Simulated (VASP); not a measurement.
# Lattice of P across functionals and dispersion corrections

How close do the usual functionals, with and without dispersion, come to the cell of P? The levels: PBE, LDA, r2SCAN and PBE + D3(BJ). LASPH is on for some levels and off for others; the table marks which. The start is a cell from a database of measured crystal structures.

Calculated with VASP 6.6.1; PBE; plane waves and PAW (P), in the first sound run; inputs show where later runs differ.

Experimental background.

For P, orthorhombic black phosphorus (A17) (bulk, earlier literature), “Surface Structure Determination of Black Phosphorus Using Photoelectron Diffraction” (2015, arxiv:1511.02668) quotes earlier work: lattice constant a (bulk a) 3.313 Å [literature value (Cartz et al.) used as starting model]; lattice constant b (bulk b (stacking direction)) 10.473 Å [literature value (Cartz et al.) used as starting model]; lattice constant c (bulk c) 4.374 Å [literature value (Cartz et al.) used as starting model].

### 1. The starting structure

Before any relaxation, the start is as follows. Symmetry: Cmce, No. 64, orthorhombic system. The conventional cell has a = 3.316 Å, b = 10.484 Å, c = 4.379 Å, α = 90.00°, β = 90.00°, γ = 90.00°. Nearest to P lie 3 P at 2.22 to 2.24 Å.

### 2. Relaxation with PBE

Properties are meant for the cell that this level of theory prefers, so cell and atoms are relaxed first (ISIF = 3) until forces and stress are small; EDIFFG sets the threshold. PBE, the usual starting point, adds the gradient of the density.

INCAR reads:

```
SYSTEM = P
PREC = Accurate
ENCUT = 520
EDIFF = 1E-06
NELM = 100
ISMEAR = -1
SIGMA = 0.05
LREAL = .FALSE.
ALGO = Normal
GGA = PE
NBANDS = 16
LORBIT = 11
LWAVE = .FALSE.
LCHARG = .FALSE.
KPAR = 2
IBRION = 2
NSW = 60
ISIF = 3
EDIFFG = -0.01
```

POSCAR reads:

```
P
1.0
    3.3164000000      0.0000000000      0.0000000000
    0.0000000000      0.0000000000      4.3793000000
    1.6582000000     -5.2420000000      0.0000000000
P
4
Direct
    0.1016200000      0.0806800000      0.7967600000
    0.3983800000      0.5806800000      0.2032400000
    0.8983800000      0.9193200000      0.2032400000
    0.6016200000      0.4193200000      0.7967600000
```

KPOINTS reads:

```
Automatic mesh
0
Gamma
7 5 7
0 0 0
```

PAW data sets: P (PBE family, release 64).

The run is started by

```sh
$ mpirun -np 2 vasp_std
```

Output:

```text
[banner, memory and clock lines left out]
running    2 mpi-ranks, on    1 nodes
 distrk:  each k-point on    1 cores,    2 groups
 distr:  one band on    1 cores,    1 groups

 POSCAR found type information on POSCAR P
 POSCAR found :  1 types and       4 ions
 LDA part: xc-table for (Slater+PW92), standard interpolation
 POSCAR, INCAR and KPOINTS ok, starting setup
 FFT: planning ... GRIDC
 FFT: planning ... GRID_SOFT
 FFT: planning ... GRID
 WAVECAR not read
 entering main loop
       N       E                     dE             d eps       ncg     rms          rms(c)
DAV:   1     0.592371783969E+02    0.59237E+02   -0.84422E+03  1536   0.106E+03
DAV:   2    -0.182060872058E+02   -0.77443E+02   -0.74463E+02  2080   0.158E+02
DAV:   3    -0.215772240931E+02   -0.33711E+01   -0.33565E+01  2136   0.361E+01
DAV:   4    -0.216120902387E+02   -0.34866E-01   -0.34857E-01  1896   0.434E+00
DAV:   5    -0.216127816524E+02   -0.69141E-03   -0.69139E-03  2136   0.569E-01    0.103E+01
DAV:   6    -0.214976027705E+02    0.11518E+00   -0.61611E-02  1808   0.138E+00    0.606E+00
DAV:   7    -0.214484723298E+02    0.49130E-01   -0.10622E-01  1920   0.186E+00    0.281E-01
DAV:   8    -0.214484642832E+02    0.80467E-05   -0.94478E-03  1712   0.606E-01    0.117E-01
DAV:   9    -0.214485358388E+02   -0.71556E-04   -0.39575E-04  2184   0.132E-01    0.715E-02
DAV:  10    -0.214485612854E+02   -0.25447E-04   -0.45642E-05  1888   0.396E-02    0.307E-02
DAV:  11    -0.214485707877E+02   -0.95022E-05   -0.13364E-05  1832   0.274E-02    0.571E-03
DAV:  12    -0.214485712299E+02   -0.44224E-06   -0.45725E-07  1080   0.455E-03
   1 F= -.21448571E+02 E0= -.21447429E+02  d E =-.214486E+02
 curvature:   0.00 expect dE= 0.000E+00 dE for cont linesearch  0.000E+00
 trial: gam= 0.00000 g(F)=  0.533E-03 g(S)=  0.257E-01 ort = 0.000E+00 (trialstep = 0.100E+01)
 search vector abs. value=  0.262E-01
 bond charge predicted
       N       E                     dE             d eps       ncg     rms          rms(c)
DAV:   1    -0.214840597691E+02   -0.35489E-01   -0.77339E-01  1904   0.459E+00    0.101E+00
DAV:   2    -0.214641684405E+02    0.19891E-01   -0.35438E-02  1744   0.104E+00    0.583E-01
DAV:   3    -0.214555334625E+02    0.86350E-02   -0.19696E-02  1832   0.678E-01    0.124E-01
DAV:   4    -0.214555012847E+02    0.32178E-04   -0.59983E-04  2032   0.154E-01    0.839E-02
DAV:   5    -0.214554564633E+02    0.44821E-04   -0.54598E-05  1920   0.449E-02    0.339E-02
DAV:   6    -0.214554484129E+02    0.80504E-05   -0.88152E-06  1784   0.176E-02    0.104E-02
DAV:   7    -0.214554474154E+02    0.99753E-06   -0.31384E-07   992   0.397E-03
   2 F= -.21455447E+02 E0= -.21454448E+02  d E =-.687619E-02
[... from here on, the cycles between the ionic steps are left out ...]
   3 F= -.21457339E+02 E0= -.21456284E+02  d E =-.876756E-02
   4 F= -.21461431E+02 E0= -.21460430E+02  d E =-.409213E-02
   5 F= -.21469770E+02 E0= -.21468926E+02  d E =-.124316E-01
   6 F= -.21469924E+02 E0= -.21469311E+02  d E =-.125848E-01
   7 F= -.21472565E+02 E0= -.21471853E+02  d E =-.152260E-01
   8 F= -.21474382E+02 E0= -.21473721E+02  d E =-.181678E-02
   9 F= -.21478886E+02 E0= -.21478399E+02  d E =-.632161E-02
  10 F= -.21483449E+02 E0= -.21483232E+02  d E =-.108845E-01
  11 F= -.21483632E+02 E0= -.21483456E+02  d E =-.110674E-01
  12 F= -.21484169E+02 E0= -.21483992E+02  d E =-.537098E-03
  13 F= -.21484788E+02 E0= -.21484603E+02  d E =-.115595E-02
  14 F= -.21484789E+02 E0= -.21484605E+02  d E =-.115702E-02
  15 F= -.21484790E+02 E0= -.21484606E+02  d E =-.115800E-02
  16 F= -.21484790E+02 E0= -.21484605E+02  d E =-.115762E-02
  17 F= -.21484883E+02 E0= -.21484697E+02  d E =-.934353E-04
  18 F= -.21485031E+02 E0= -.21484837E+02  d E =-.241440E-03
  19 F= -.21485132E+02 E0= -.21484943E+02  d E =-.101097E-03
 ZBRENT: can't locate minimum, use default step
 trial-energy change:   -0.000101  1 .order   -0.000100   -0.000111   -0.000090
 step:   1.3162(harm=  1.7173)  dis= 0.00316  next Energy=   -21.485321 (dE=-0.290E-03)
 bond charge predicted
       N       E                     dE             d eps       ncg     rms          rms(c)
DAV:   1    -0.214852967265E+02   -0.16414E-03   -0.26046E-02  1536   0.797E-01    0.727E-02
DAV:   2    -0.214853446245E+02   -0.47898E-04   -0.14310E-03  2120   0.252E-01    0.319E-02
DAV:   3    -0.214853096425E+02    0.34982E-04   -0.67337E-05  1816   0.510E-02    0.140E-02
DAV:   4    -0.214853074006E+02    0.22419E-05   -0.20804E-05  2072   0.252E-02    0.870E-03
DAV:   5    -0.214853069861E+02    0.41451E-06   -0.15242E-06  1272   0.847E-03
  20 F= -.21485307E+02 E0= -.21485132E+02  d E =-.275770E-03
 curvature:  -1.96 expect dE=-0.922E-04 dE for cont linesearch -0.132E-04
 trial: gam= 0.00000 g(F)=  0.321E-05 g(S)=  0.438E-04 ort = 0.751E-04 (trialstep = 0.526E+00)
 search vector abs. value=  0.470E-04
 reached required accuracy - stopping structural energy minimisation
```

Run time: 2 min. Hardware: 2 MPI ranks of Intel Xeon 6975P-C (Granite Rapids), shared host; peak memory 0.42 GiB; 3.5 min of CPU time.

Lines that name or quote the potential files are left out of all logs, and their timing lines are given in words.

From OUTCAR (step 2):

```text
ion  position               nearest neighbor table
   1  0.102  0.081  0.797-   4 2.22   4 2.22   3 2.24
   2  0.398  0.581  0.203-   3 2.22   3 2.22   4 2.24
   3  0.898  0.919  0.203-   2 2.22   2 2.22   1 2.24
   4  0.602  0.419  0.797-   1 2.22   1 2.22   2 2.24

  LATTYP: Found a base centered orthorhombic cell.
 ALAT       =     3.3164000000
 B/A-ratio  =     3.1612591967
 C/A-ratio  =     1.3204981305

 Subroutine GETGRP returns: Found  8 space group operations
 (whereof  4 operations were pure point group operations)

The static configuration has the point symmetry C_2h.
 The point group associated with its full space group is D_2h.

 Found     48 irreducible k-points:

   k-points           NKPTS =     48   k-points in BZ     NKDIM =     48   number of bands    NBANDS=     16

   dimension x,y,z NGX =    28 NGY =   36 NGZ =   42
   dimension x,y,z NGXF=    56 NGYF=   72 NGZF=   84

   ENCUT  =  520.0 eV  38.22 Ry    6.18 a.u.   6.17  8.14 10.22*2*pi/ulx,y,z

   NELECT =      20.0000    total number of electrons

 k-points in reciprocal lattice and weights: Automatic mesh
   0.00000000  0.00000000  0.00000000       0.004
   0.14285714  0.00000000  0.00000000       0.016
   0.28571429  0.00000000  0.00000000       0.016
   0.42857143  0.00000000  0.00000000       0.016
   0.00000000  0.20000000  0.00000000       0.008
   0.14285714  0.20000000  0.00000000       0.033
   0.28571429  0.20000000  0.00000000       0.033
   0.42857143  0.20000000  0.00000000       0.033
   0.00000000  0.40000000  0.00000000       0.008
[...]
0.00000000  0.40000000  0.42857143       0.016
  -0.14285714  0.40000000  0.42857143       0.016

 average (electrostatic) potential at core
       1 -84.0691       2 -84.0691       3 -84.0691       4 -84.0691

 E-fermi :   5.5229

 k-point     1 :       0.0000    0.0000    0.0000
  band No.  band energies     occupation
    ...
      6       0.6607      2.00000
      7       1.5757      2.00000
      8       2.7956      2.00000
      9       3.0848      2.00000
     10       4.3922      2.00000
     11       6.1613      0.00001
     12       6.6033      0.00000
     13       7.4738      0.00000
     14       8.2886      0.00000
     15      10.8170      0.00000
    ...

 k-point     2 :       0.1429    0.0000    0.0000
  band No.  band energies     occupation
    ...
      6       0.5053      2.00000
      7       0.8491      2.00000
      8       2.2174      2.00000
      9       2.9104      2.00000
     10       4.4634      2.00000
     11       6.3944      0.00000
     12       7.2493      0.00000
     13       8.3481      0.00000
     14       8.9574      0.00000
     15       9.6410      0.00000
    ...

 k-point     3 :       0.2857    0.0000    0.0000
  band No.  band energies     occupation
    ...
      6      -0.2971      2.00000
      7       1.3545      2.00000
      8       2.0286      2.00000
      9       2.9872      2.00000
     10       4.2120      2.00000
     11       5.9491      0.00040
     12       7.1430      0.00000
     13       7.6065      0.00000
     14       7.8878      0.00000
     15       9.1010      0.00000
    ...

  Total       -0.0381041      0.0388691     -0.0258995      0.0000000      0.0000000      0.0000000
  in kB       -0.7215170      0.7360026     -0.4904172      0.0000000      0.0000000      0.0000000
  external PRESSURE =      -0.1586438 kB  Pullay stress =       0.0000000 kB

  energy-cutoff  :      520.00
  volume of cell :       84.61
      direct lattice vectors                 reciprocal lattice vectors
     3.311925837  0.000000000  0.000000000     0.301939128  0.089227913 -0.000000000
     0.000000000  0.000000000  4.559169299     0.000000000  0.000000000  0.219338203
     1.655962919 -5.603627621  0.000000000     0.000000000 -0.178455827  0.000000000

 POSITION                                       TOTAL-FORCE (eV/Angst)
 -----------------------------------------------------------------------------------
      1.65596     -4.54615      0.39577         0.000000     -0.000645     -0.004027
      1.65596     -1.05748      2.67535        -0.000000      0.000645     -0.004027
      3.31193     -1.05748      4.16340        -0.000000      0.000645      0.004027
      3.31193     -4.54615      1.88382         0.000000     -0.000645      0.004027
 -----------------------------------------------------------------------------------
    total drift:                                0.000000     -0.000000     -0.000000

  FREE ENERGIE OF THE ION-ELECTRON SYSTEM (eV)
  ---------------------------------------------------
  free  energy   TOTEN  =       -21.4853069861 eV

  energy  without entropy=      -21.4849574891  energy(sigma->0) =      -21.48513224

 reached required accuracy - stopping structural energy minimisation

 total charge
# of ion       s       p       d       tot
------------------------------------------
    1        1.082   1.375   0.000   2.457
    2        1.082   1.375   0.000   2.457
    3        1.082   1.375   0.000   2.457
    4        1.082   1.375   0.000   2.457
--------------------------------------------------
tot          4.326   5.501   0.000   9.828

[... 3 further parts left out ...]
```

The gap is read on the k-mesh alone, so it is an upper bound where the band edges lie off the mesh. The bonds form layers, held to each other by dispersion, which PBE lacks, so the spacing between them is unreliable. After so large a change of volume the plane waves of the start cell no longer fit, so the final stress carries a basis-set error. The run keeps the 8 symmetry operations of its start, so it cannot find a distortion of lower symmetry.

Step by step:

```csv
step,energy less that of the first step (eV),largest force (eV/Å),pressure (GPa),volume (Å³)
1,0.0000,0.0525,1.74,76.13
2,-0.0069,0.2329,-0.69,78.43
3,-0.0088,0.1442,0.06,77.69
4,-0.0129,0.1275,0.06,78.14
5,-0.0212,0.1543,0.14,79.52
6,-0.0214,0.3819,0.41,82.29
7,-0.0240,0.2578,0.28,80.92
8,-0.0258,0.2361,0.24,81.17
9,-0.0303,0.1687,0.12,81.94
10,-0.0349,0.0305,-0.07,83.48
11,-0.0351,0.0199,-0.12,83.87
12,-0.0356,0.0137,-0.07,83.98
13,-0.0362,0.0070,0.05,84.28
14,-0.0362,0.0057,0.04,84.25
15,-0.0362,0.0058,0.05,84.26
16,-0.0362,0.0062,0.06,84.27
17,-0.0363,0.0128,0.02,84.34
18,-0.0365,0.0330,-0.06,84.54
19,-0.0366,0.0255,-0.05,84.56
20,-0.0367,0.0041,-0.02,84.61
```

```
conventional cell, symmetrised  before   after   change
                         a (Å)   3.316   3.312   -0.1 %
                         b (Å)  10.484  11.207   +6.9 %
                         c (Å)   4.379   4.559   +4.1 %
              volume (Å³/atom)   19.03   21.15  +11.1 %
```

The atoms that moved most (Å, as changes of fractional coordinates times the final cell):

```csv
atom,dx,dy,dz,length
P2,0.000,0.081,0.028,0.086
P1,0.000,-0.081,0.028,0.086
P4,0.000,-0.081,-0.028,0.086
P3,0.000,0.081,-0.028,0.086
```

Final coordinates:

```
P
1.0
     3.31193    0.00000    0.00000
     0.00000    0.00000    4.55917
     1.65596   -5.60363    0.00000
P
4
Direct
  0.09436 0.08681 0.81129
  0.40564 0.58681 0.18871
  0.90564 0.91319 0.18871
  0.59436 0.41319 0.81129
```

A gap read on the k-mesh alone can miss the band edges.

This step gave:

| Quantity | Value |
| --- | --- |
| electrons | 20 |
| bands | 16 |
| irreducible k-points | 48 |
| symmetry operations | 8 |
| free energy (TOTEN) | -21.49 eV |
| energy at zero smearing | -21.49 eV |
| Fermi energy | 5.523 eV |
| pressure | -0.01586 GPa |
| metallic | no |
| valence top at k | 0, 0, 0.4286 |
| conduction bottom at k | 0, 0, 0.4286 |
| least direct gap at k | 0, 0, 0.4286 |
| SCF cycles over all ionic steps | 120 |
| gap on the k-mesh | 0.3149 eV |
| least direct gap on the k-mesh | 0.3149 eV |

It ends with a largest force of 0.004 eV/Å and a pressure of -0.02 GPa. The volume lies +11.1 % from that of the database's start. The conventional cell has a = 3.312, b = 11.207 and c = 4.559 Å.

[end of part 1 of 3]

[Lines on the potential files, build, host, timing and source positions are cut from VASP's logs without a mark.]

[Logs are printed without paths, hosts, clocks, repeated set-up lines and the standing remarks that a program may print on its own settings, such as how far it seeks lower states.]

[Hosts, paths, dates, database ids (printed as entryN), source tags and the programs' standing remarks are cut or masked in the printed files.]

[A measured line is paired with the nearest computed mode of its activity, which favours agreement.]

[In band tables of VASP the shares of atoms and orbitals are scaled to a sum of 1 inside the atoms' spheres.]
